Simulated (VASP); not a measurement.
**BaFeO3: relaxation of cell and atoms with PBE**

BaFeO3:

```
Ba Fe O
1.0
     3.97244    0.00000    0.00000
     0.00000    3.97244    0.00000
     0.00000    0.00000    3.97244
Ba Fe O
1 1 3
Direct
  0.00000 0.00000 0.00000
  0.50000 0.50000 0.50000
  0.50000 0.50000 0.00000
  0.00000 0.50000 0.50000
  0.50000 0.00000 0.50000
```

| Quantity | Value |
| --- | --- |
| Program | VASP 6.6.1 |
| Task | relaxation of cell and atoms |
| Functional | PBE |
| Potentials or basis | VASP PAW PBE potentials, release 64 (Ba_sv, Fe, O) |
| Cutoff | 520 eV |
| k mesh | 8 × 8 × 8 |
| Occupations | gaussian, width 0.1 eV |
| Spin | collinear spin, ferromagnetic start |
| Starting moments | [0.0, 3.0, 0.0, 0.0, 0.0] μB |
| Further INCAR settings | ALGO = Normal; EDIFF = 1e-07; IBRION = 2; POTIM = 0.3; EDIFFG = -0.005; NSW = 60; ISIF = 3 |

```
Pressure after relaxing                               : 0.0 GPa
Band gap on the k mesh                                : none (metal or under the smearing width)
Net moment                                            : 3.72 μB per cell
Site moments                                          : Ba +0.02; Fe +3.03; O +0.17 μB
Valence electrons inside the program's atomic spheres : Ba 7.99; Fe 6.88; O 4.96
```

Final structure:
```cif
data_structure
_symmetry_space_group_name_H-M 'P 1'
_symmetry_Int_Tables_number 1
_cell_length_a 3.9724
_cell_length_b 3.9724
_cell_length_c 3.9724
_cell_angle_alpha 90.000
_cell_angle_beta 90.000
_cell_angle_gamma 90.000
_cell_volume 62.69
loop_
_atom_site_label
_atom_site_type_symbol
_atom_site_fract_x
_atom_site_fract_y
_atom_site_fract_z
_atom_site_occupancy
Ba1 Ba 0.00000 0.00000 0.00000 1
Fe1 Fe 0.50000 0.50000 0.50000 1
O1 O 0.50000 0.50000 0.00000 1
O2 O 0.00000 0.50000 0.50000 1
O3 O 0.50000 0.00000 0.50000 1
```

Levels at points of the mesh, in eV from the Fermi level:
Spin up:
```csv
k point,band 16,band 17,band 18,band 19,band 20,band 21,band 22,band 23,band 24
"(0.00, 0.00, 0.00)",-1.75,-1.75,-1.75,-0.81,-0.81,-0.81,4.80,4.80,6.51
"(0.50, 0.00, 0.00)",-2.42,-1.53,-1.53,-0.83,-0.83,0.08,6.76,7.39,8.13
"(0.50, 0.50, 0.00)",-1.53,-1.34,-1.30,-1.30,-0.80,2.17,7.61,7.89,9.52
"(0.50, 0.50, 0.50)",-0.72,-0.71,-0.71,-0.71,2.18,2.18,6.41,6.41,6.41
```
Spin down:
```tsv
k point	band 13	band 14	band 15	band 16	band 17	band 18	band 19	band 20
(0.00, 0.00, 0.00)	-1.34	-0.50	-0.50	-0.50	-0.40	-0.40	-0.40	0.47
(0.50, 0.00, 0.00)	-2.27	-2.18	-1.26	-1.26	-0.35	0.47	1.07	1.07
(0.50, 0.50, 0.00)	-3.08	-1.14	-1.14	-0.35	0.97	0.97	1.11	1.17
(0.50, 0.50, 0.50)	-2.79	-0.26	-0.26	-0.26	1.44	1.44	1.44	3.91
```

It took 71 s on 4 MPI ranks on Intel(R) Xeon(R) Platinum 8259CL CPU @ 2.50GHz (Skylake/Cascade Lake), on a shared host, peak memory 0.25 GiB a rank.

Caveat: the relaxation stopped at its first step, so nothing moved; a cell with one magnetic atom can't hold antiferromagnetic order, which such compounds often take; semilocal functionals often make such compounds metallic where correlation or magnetic order opens a gap, which also shifts bond lengths. Spin-orbit coupling is left out, which matters for the levels of Ba.
